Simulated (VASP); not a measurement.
# CaHI (P4/nmm) in VASP: further runs

One crystal, CaHI, is run at these levels: r2SCAN; tasks: single point.

All numbers are computed with VASP 6.6.1; they aren't measurements. Logs are shortened: lines on timing, memory, paths and dates and some standing lists are left out, and cuts for length are marked.

### Step 1. The crystal as given

The structure is tetragonal, space group P4/nmm (No. 129). Conventional cell: a = 4.018 Å, b = 4.018 Å, c = 9.105 Å, α = 90.00°, β = 90.00°, γ = 90.00°. Ca (site symmetry 4mm) has 4 H at 2.35 Å as nearest neighbours. H (site symmetry -4m2) has 4 Ca at 2.35 Å as nearest neighbours. I (site symmetry 4mm) has 4 Ca at 3.25 Å and 4 H at 3.45 Å as nearest neighbours.

### Step 2. Single point, r2SCAN

File POSCAR:

```
CaHI
1.0
    4.0182955161      0.0000000000      0.0000000000
    0.0000000000      4.0182955161      0.0000000000
    0.0000000000      0.0000000000      9.1046701105
Ca H I
2 2 2
Direct
    0.0000000000      0.5000000000      0.1337733217
    0.5000000000      0.0000000000      0.8662266783
    0.0000000000      0.0000000000      0.0000000000
    0.5000000000      0.5000000000      0.0000000000
    0.0000000000      0.5000000000      0.6918524945
    0.5000000000      0.0000000000      0.3081475055
```

File INCAR.step1:

```
SYSTEM = CaHI
ALGO = Normal
EDIFF = 1E-4
ENCUT = 520
GGA = PE
ISMEAR = 0
LASPH = .TRUE.
LCHARG = .FALSE.
LREAL = .FALSE.
LWAVE = .TRUE.
NBANDS = 27
NELM = 100
PREC = Accurate
SIGMA = 0.02
```

File INCAR.step2:

```
SYSTEM = CaHI
ALGO = Normal
EDIFF = 1E-6
ENCUT = 520
ISIF = 2
ISMEAR = 0
ISTART = 1
LASPH = .TRUE.
LCHARG = .FALSE.
LMIXTAU = .TRUE.
LREAL = .FALSE.
LWAVE = .FALSE.
METAGGA = R2SCAN
NBANDS = 27
NELM = 100
PREC = Accurate
SIGMA = 0.02
```

File KPOINTS:

```
k-points
0
G
  6 6 4
  0 0 0
```

Potentials or basis: VASP PAW PBE potentials, release 64 (Ca_sv, H, I).

On the command line:

```
> cat potpaw_PBE.64/Ca_sv/POTCAR potpaw_PBE.64/H/POTCAR potpaw_PBE.64/I/POTCAR > POTCAR
> cp INCAR.step1 INCAR
> mpirun -np 1 vasp_std > vasp.out
> cp INCAR.step2 INCAR
> mpirun -np 1 vasp_std > vasp.out
```

OUTCAR:

```text
SYSTEM = CaHI
   EDIFF = 1E-6
   ENCUT = 520
   ISIF = 2
   ISMEAR = 0
   ISTART = 1
   LASPH = .TRUE.
   LREAL = .FALSE.
   METAGGA = R2SCAN
   NELM = 100
   PREC = Accurate

 ion  position               nearest neighbor table
   1  0.000  0.500  0.134-   6 3.25   6 3.25   6 3.25   6 3.25
   2  0.500  0.000  0.866-   5 3.25   5 3.25   5 3.25   5 3.25
   3  0.000  0.000  0.000-
   4  0.500  0.500  0.000-
   5  0.000  0.500  0.692-   2 3.25   2 3.25   2 3.25   2 3.25
   6  0.500  0.000  0.308-   1 3.25   1 3.25   1 3.25   1 3.25

  LATTYP: Found a simple tetragonal cell.
 ALAT       =     4.0182955161
 C/A-ratio  =     2.2658040142

  Lattice vectors:

 A1 = (   4.0182955161,   0.0000000000,   0.0000000000)
 A2 = (   0.0000000000,   4.0182955161,   0.0000000000)
 A3 = (   0.0000000000,   0.0000000000,   9.1046701105)

Analysis of symmetry for initial positions (statically):
=====================================================================
 Subroutine PRICEL returns:
 Original cell was already a primitive cell.

 Routine SETGRP: Setting up the symmetry group for a
 simple tetragonal supercell.

 Subroutine GETGRP returns: Found 16 space group operations
 (whereof  8 operations were pure point group operations)
 out of a pool of 16 trial point group operations.

The static configuration has the point symmetry D_2d.
 The point group associated with its full space group is D_4h.

Analysis of symmetry for dynamics (positions and initial velocities):
=====================================================================
 Subroutine PRICEL returns:
 Original cell was already a primitive cell.

 Routine SETGRP: Setting up the symmetry group for a
 simple tetragonal supercell.

 Subroutine GETGRP returns: Found 16 space group operations
 (whereof  8 operations were pure point group operations)
 out of a pool of 16 trial point group operations.

The dynamic configuration has the point symmetry D_2d.
 The point group associated with its full space group is D_4h.

 Subroutine INISYM returns: Found 16 space group operations
 (whereof  8 operations are pure point group operations),
 and found     1 'primitive' translations

----------------------------------------------------------------------------------------

                                     Primitive cell

  volume of cell :     147.0104

  direct lattice vectors                    reciprocal lattice vectors
     4.018295516  0.000000000  0.000000000     0.248861737  0.000000000  0.000000000
     0.000000000  4.018295516  0.000000000     0.000000000  0.248861737  0.000000000
     0.000000000  0.000000000  9.104670111     0.000000000  0.000000000  0.109833743

  length of vectors
     4.018295516  4.018295516  9.104670111     0.248861737  0.248861737  0.109833743

  position of ions in fractional coordinates (direct lattice)
     0.000000000  0.500000000  0.133773322
     0.500000000  0.000000000  0.866226678
     0.000000000  0.000000000  0.000000000
     0.500000000  0.500000000  0.000000000
     0.000000000  0.500000000  0.691852494
     0.500000000  0.000000000  0.308147506

  ion indices of the primitive-cell ions
   primitive index   ion index
                 1           1
                 2           2
                 3           3
                 4           4
                 5           5
                 6           6

----------------------------------------------------------------------------------------

 KPOINTS: k-points

Automatic generation of k-mesh.
 Grid dimensions read from file:
 generate k-points for:    6    6    4

 Generating k-lattice:

  Cartesian coordinates                     Fractional coordinates (reciprocal lattice)
     0.041476956  0.000000000  0.000000000     0.166666667  0.000000000  0.000000000
     0.000000000  0.041476956  0.000000000     0.000000000  0.166666667  0.000000000
     0.000000000  0.000000000  0.027458436     0.000000000  0.000000000  0.250000000

  Length of vectors
     0.041476956  0.041476956  0.027458436

  Shift w.r.t. Gamma in fractional coordinates (k-lattice)
     0.000000000  0.000000000  0.000000000

 Subroutine IBZKPT returns following result:
 ===========================================

 Found     30 irreducible k-points:

 Following reciprocal coordinates:
            Coordinates               Weight
  0.000000  0.000000  0.000000      1.000000
  0.166667  0.000000  0.000000      4.000000
  0.333333  0.000000  0.000000      4.000000
  0.500000  0.000000  0.000000      2.000000
  0.166667  0.166667  0.000000      4.000000
  0.333333  0.166667  0.000000      8.000000
[... 16 lines left out ...]
  0.333333  0.000000  0.500000      4.000000
  0.500000  0.000000  0.500000      2.000000
 [... further k-points ...]
   k-points           NKPTS =     30   k-points in BZ     NKDIM =     30   number of bands    NBANDS=     27
   number of dos      NEDOS =    301   number of ions     NIONS =      6
   total plane-waves  NPLWV =  63000
   dimension x,y,z NGX =    30 NGY =   30 NGZ =   70
   dimension x,y,z NGXF=    60 NGYF=   60 NGZF=  140
   ions per type =               2   2   2
   NGX,Y,Z   is equivalent  to a cutoff of  12.41, 12.41, 12.78 a.u.
   NGXF,Y,Z  is equivalent  to a cutoff of  24.82, 24.82, 25.56 a.u.
 SYSTEM =  CaHI
   PREC   = accura    normal or accurate (medium, high low for compatibility)
   ISTART =      1    job   : 0-new  1-cont  2-samecut
   ICHARG =      0    charge: 1-file 2-atom 10-const
   ISPIN  =      1    spin polarized calculation?
   LNONCOLLINEAR =      F non collinear calculations
   LSORBIT =      F    spin-orbit coupling
   LASPH  =      T    aspherical Exc in radial PAW
   ENCUT  =  520.0 eV  38.22 Ry    6.18 a.u.   7.47  7.47 16.93*2*pi/ulx,y,z
   NELM   =    100;   NELMIN=  2; NELMDL=  0     # of ELM steps
   EDIFF  = 0.1E-05   stopping-criterion for ELM
   LREAL  =      F    real-space projection
   EDIFFG = 0.1E-04   stopping-criterion for IOM
   NSW    =      0    number of steps for IOM
   IBRION =     -1    ionic relax: 0-MD 1-quasi-New 2-CG
   NFREE  =      0    steps in history (QN), initial steepest desc. (CG)
   ISIF   =      2    stress and relaxation
   ISYM   =      2    0-nonsym 1-usesym 2-fastsym
   POTIM  = 0.5000    time-step for ionic-motion
   TEBEG  =    0.0;   TEEND  =   0.0 temperature during run
   PSTRESS=    0.0 pullay stress
   NELECT =      36.0000    total number of electrons
   NUPDOWN=      -1.0000    fix difference up-down
   EMIN   =  10.00;   EMAX   =-10.00  energy-range for DOS
   EFERMI =   0.00;   METHOD = LEGACY
   ISMEAR =     0;   SIGMA  =   0.02  broadening in eV -4-tet -1-fermi 0-gaus
   EFERMI_NEDOS =   21; number of points for ismear=-14 and -15
   IALGO  =     38    algorithm
   IMIX   =      4    mixing-type and parameters
     AMIX     =   0.40;   BMIX     =  1.00
     AMIX_MAG =   1.60;   BMIX_MAG =  1.00
  volume/ion in A,a.u.               =      24.50       165.35
  Fermi-wavevector in a.u.,A,eV,Ry     =   1.024219  1.935494 14.272858  1.049025
  Thomas-Fermi vector in A             =   2.157995
   LORBIT       =      0    0 simple, 1 ext, 2 COOP (PROOUT), +10 PAW based schemes
   METAGGA = R2SCAN    functional components
   LHFCALC =     F    Hartree Fock is set to
   AEXX    =    0.0000 exact exchange contribution
   IVDW    =     0    specifies the selected vdW correction
   LEPSILON=     F    determine dielectric tensor
   LRPA    =     F    only Hartree local field effects (RPA)
 non-spin polarized calculation
 Gauss-broadening in eV      SIGMA  =   0.02
  energy-cutoff  :      520.00
  volume of cell :      147.01
 maximum number of plane-waves:      3994
 NGX is ok and might be reduce to    30
   NGX = 15   NGY = 15   NGZ = 33

 number of electron      35.9999995 magnetization

 Free energy of the ion-electron system (eV)
  ---------------------------------------------------
  ext. energy  EPLUGINS =         0.00000000
  ---------------------------------------------------
  free energy    TOTEN  =       -77.80415113 eV

  energy without entropy =      -77.80415113  energy(sigma->0) =      -77.80415113

 E-fermi :   1.9337     XC(G=0):  -8.8492

 val. band max:        1.7125495115   @ k =   0.0000   0.0000   0.5000
 cond. band min:       5.5776501749   @ k =   0.5000   0.5000   0.0000
 fundamental gap:      3.8651006635
 Fermi energy:         1.9337014590

 k-point     1 :       0.0000    0.0000    0.0000
  band No.  band energies     occupation
      1     -39.4044      2.00000
      2     -39.3870      2.00000
      3     -19.6254      2.00000
      4     -19.5289      2.00000
      5     -19.5066      2.00000
      6     -19.5066      2.00000
[... 19 lines left out ...]
     26       8.1250      0.00000
     27       8.2492      0.00000

 k-point     2 :       0.1667    0.0000    0.0000
  band No.  band energies     occupation
      1     -39.4023      2.00000
      2     -39.3872      2.00000
      3     -19.6204      2.00000
      4     -19.5538      2.00000
      5     -19.5016      2.00000
      6     -19.5011      2.00000
[... 19 lines left out ...]
     26       8.4038      0.00000
     27       8.4239      0.00000

 k-point     3 :       0.3333    0.0000    0.0000
  band No.  band energies     occupation
      1     -39.3973      2.00000
      2     -39.3886      2.00000
      3     -19.6142      2.00000
      4     -19.5927      2.00000
      5     -19.5054      2.00000
      6     -19.5031      2.00000
[... 594 lines left out ...]
      1     -39.3973      2.00000
      2     -39.3886      2.00000
      3     -19.6142      2.00000
      4     -19.5928      2.00000
      5     -19.5053      2.00000
      6     -19.5031      2.00000
[... 19 lines left out ...]
     26       8.0912      0.00000
     27       8.6604      0.00000

 k-point    24 :       0.5000    0.0000    0.5000
  band No.  band energies     occupation
      1     -39.3920      2.00000
      2     -39.3920      2.00000
      3     -19.6131      2.00000
      4     -19.6131      2.00000
      5     -19.5107      2.00000
      6     -19.5107      2.00000
[... 19 lines left out ...]
     26       8.1669      0.00000
     27       8.5538      0.00000

 [... further k-points ...]

------------------------ aborting loop because EDIFF is reached ----------------------------------------

  FORCE on cell =-STRESS in cart. coord.  units (eV):
  Direction    XX          YY          ZZ          XY          YZ          ZX
  --------------------------------------------------------------------------------------
  -------------------------------------------------------------------------------------
  Total        0.1195442      0.1195442      0.0744687      0.0000000      0.0000000      0.0000000
  in kB        1.3028407      1.3028407      0.8115895      0.0000000      0.0000000      0.0000000
  external PRESSURE =       1.1390903 kB  Pullay stress =       0.0000000 kB

 VOLUME and BASIS-vectors are now :
 -----------------------------------------------------------------------------
  energy-cutoff  :      520.00
  volume of cell :      147.01
      direct lattice vectors                 reciprocal lattice vectors
     4.018295516  0.000000000  0.000000000     0.248861737  0.000000000  0.000000000
     0.000000000  4.018295516  0.000000000     0.000000000  0.248861737  0.000000000
     0.000000000  0.000000000  9.104670111     0.000000000  0.000000000  0.109833743

 POSITION                                       TOTAL-FORCE (eV/Angst)
 -----------------------------------------------------------------------------------
      0.00000      2.00915      1.21796        -0.000000     -0.000000      0.014734
      2.00915      0.00000      7.88671         0.000000     -0.000000     -0.014734
      0.00000      0.00000      0.00000        -0.000000      0.000000      0.000000
      2.00915      2.00915      0.00000        -0.000000     -0.000000      0.000000
      0.00000      2.00915      6.29909        -0.000000      0.000000     -0.015499
      2.00915      0.00000      2.80558        -0.000000     -0.000000      0.015499
 -----------------------------------------------------------------------------------
    total drift:                                0.000000      0.000000      0.000000

  FREE ENERGIE OF THE ION-ELECTRON SYSTEM (eV)
  ---------------------------------------------------
  free  energy   TOTEN  =       -77.8041511320 eV

  energy  without entropy=      -77.8041511320  energy(sigma->0) =      -77.80415113
```

Run time: 4.4 min. Hardware: 1 thread of Intel Xeon 6975P-C (Granite Rapids), shared host; peak memory 0.33 GiB.

What came out:

| Item | Value |
| --- | --- |
| Free energy | -77.8042 eV |
| Pressure | 0.1 GPa |
| Largest force | 0.015 eV/Å |
| Band gap on the k mesh | 3.87 eV, indirect (least direct gap 4.06 eV) |

Forces in eV/Å, atoms in the order of the input:
```
Ca   0.000  0.000  0.015
Ca   0.000  0.000 -0.015
H    0.000  0.000  0.000
H    0.000  0.000  0.000
I    0.000  0.000 -0.015
I    0.000  0.000  0.015
```

Caveat: the PAW data sets were made with another functional, which shifts forces and pressure a little; spin-orbit coupling is left out, which moves the levels of the heavy elements. r2SCAN opens gaps a little over a GGA but as a rule still falls short of measured ones.

### Step 3. Single point, r2SCAN

POSCAR is that of step 2.

File INCAR.step1:

```
PREC = Accurate
ENCUT = 520
ISMEAR = 0
SIGMA = 0.02
LREAL = F
LASPH = T
NELM = 100
NBANDS = 27
GGA = PE
ALGO = Normal
EDIFF = 1E-4
LWAVE = T
LCHARG = F
```

File INCAR.step2:

```
PREC = Accurate
ENCUT = 520
EDIFF = 1E-6
ISMEAR = 0
SIGMA = 0.02
LREAL = F
LASPH = T
NELM = 100
ALGO = Normal
ISIF = 2
LWAVE = F
LCHARG = T
METAGGA = R2SCAN
LMIXTAU = T
LELF = T
LVHAR = T
NBANDS = 27
ISTART = 1
```

File KPOINTS:

```
regular mesh
0
Gamma
  6 6 4
```

Potentials or basis: VASP PAW PBE potentials, release 64 (Ca_sv, H, I).

On the command line:

```
> cat potpaw_PBE.64/Ca_sv/POTCAR potpaw_PBE.64/H/POTCAR potpaw_PBE.64/I/POTCAR > POTCAR
> cp INCAR.step1 INCAR
> mpirun -np 1 vasp_std > vasp.out
> cp INCAR.step2 INCAR
> mpirun -np 1 vasp_std > vasp.out
```

It took 5 min on 1 thread of Intel Xeon 6975P-C (Granite Rapids), shared host; peak memory 0.33 GiB.

The run converged. Its results:

```
Free energy            : -77.8042 eV
Pressure               : 0.1 GPa
Largest force          : 0.015 eV/Å
Band gap on the k mesh : 3.87 eV, indirect (least direct gap 4.06 eV)
```

Forces in eV/Å, atoms in the order of the input:
```
Ca   0.000  0.000  0.015
Ca   0.000  0.000 -0.015
H    0.000  0.000  0.000
H    0.000  0.000  0.000
I    0.000  0.000 -0.015
I    0.000  0.000  0.015
```

Levels at points of the mesh, in eV from the valence-band top:
```tsv
k point	band 15	band 16	band 17	band 18	band 19	band 20	band 21	band 22
(0.00, 0.00, 0.00)	-0.54	-0.54	-0.37	-0.37	4.10	4.53	5.13	5.13
(0.50, 0.00, 0.00)	-0.58	-0.58	-0.29	-0.29	4.40	4.40	5.15	5.15
(0.50, 0.50, 0.00)	-1.60	-1.60	-1.24	-1.24	3.87	3.87	5.99	5.99
(0.00, 0.00, 0.50)	-0.56	-0.34	-0.34	0.00	4.06	4.56	5.13	5.13
(0.50, 0.00, 0.50)	-0.95	-0.95	-0.29	-0.29	4.73	4.73	5.21	5.21
(0.50, 0.50, 0.50)	-1.53	-1.53	-1.26	-1.26	4.44	4.44	5.16	5.16
```

Caveat: the PAW data sets were made with another functional, which shifts forces and pressure a little; spin-orbit coupling is left out, which moves the levels of the heavy elements.
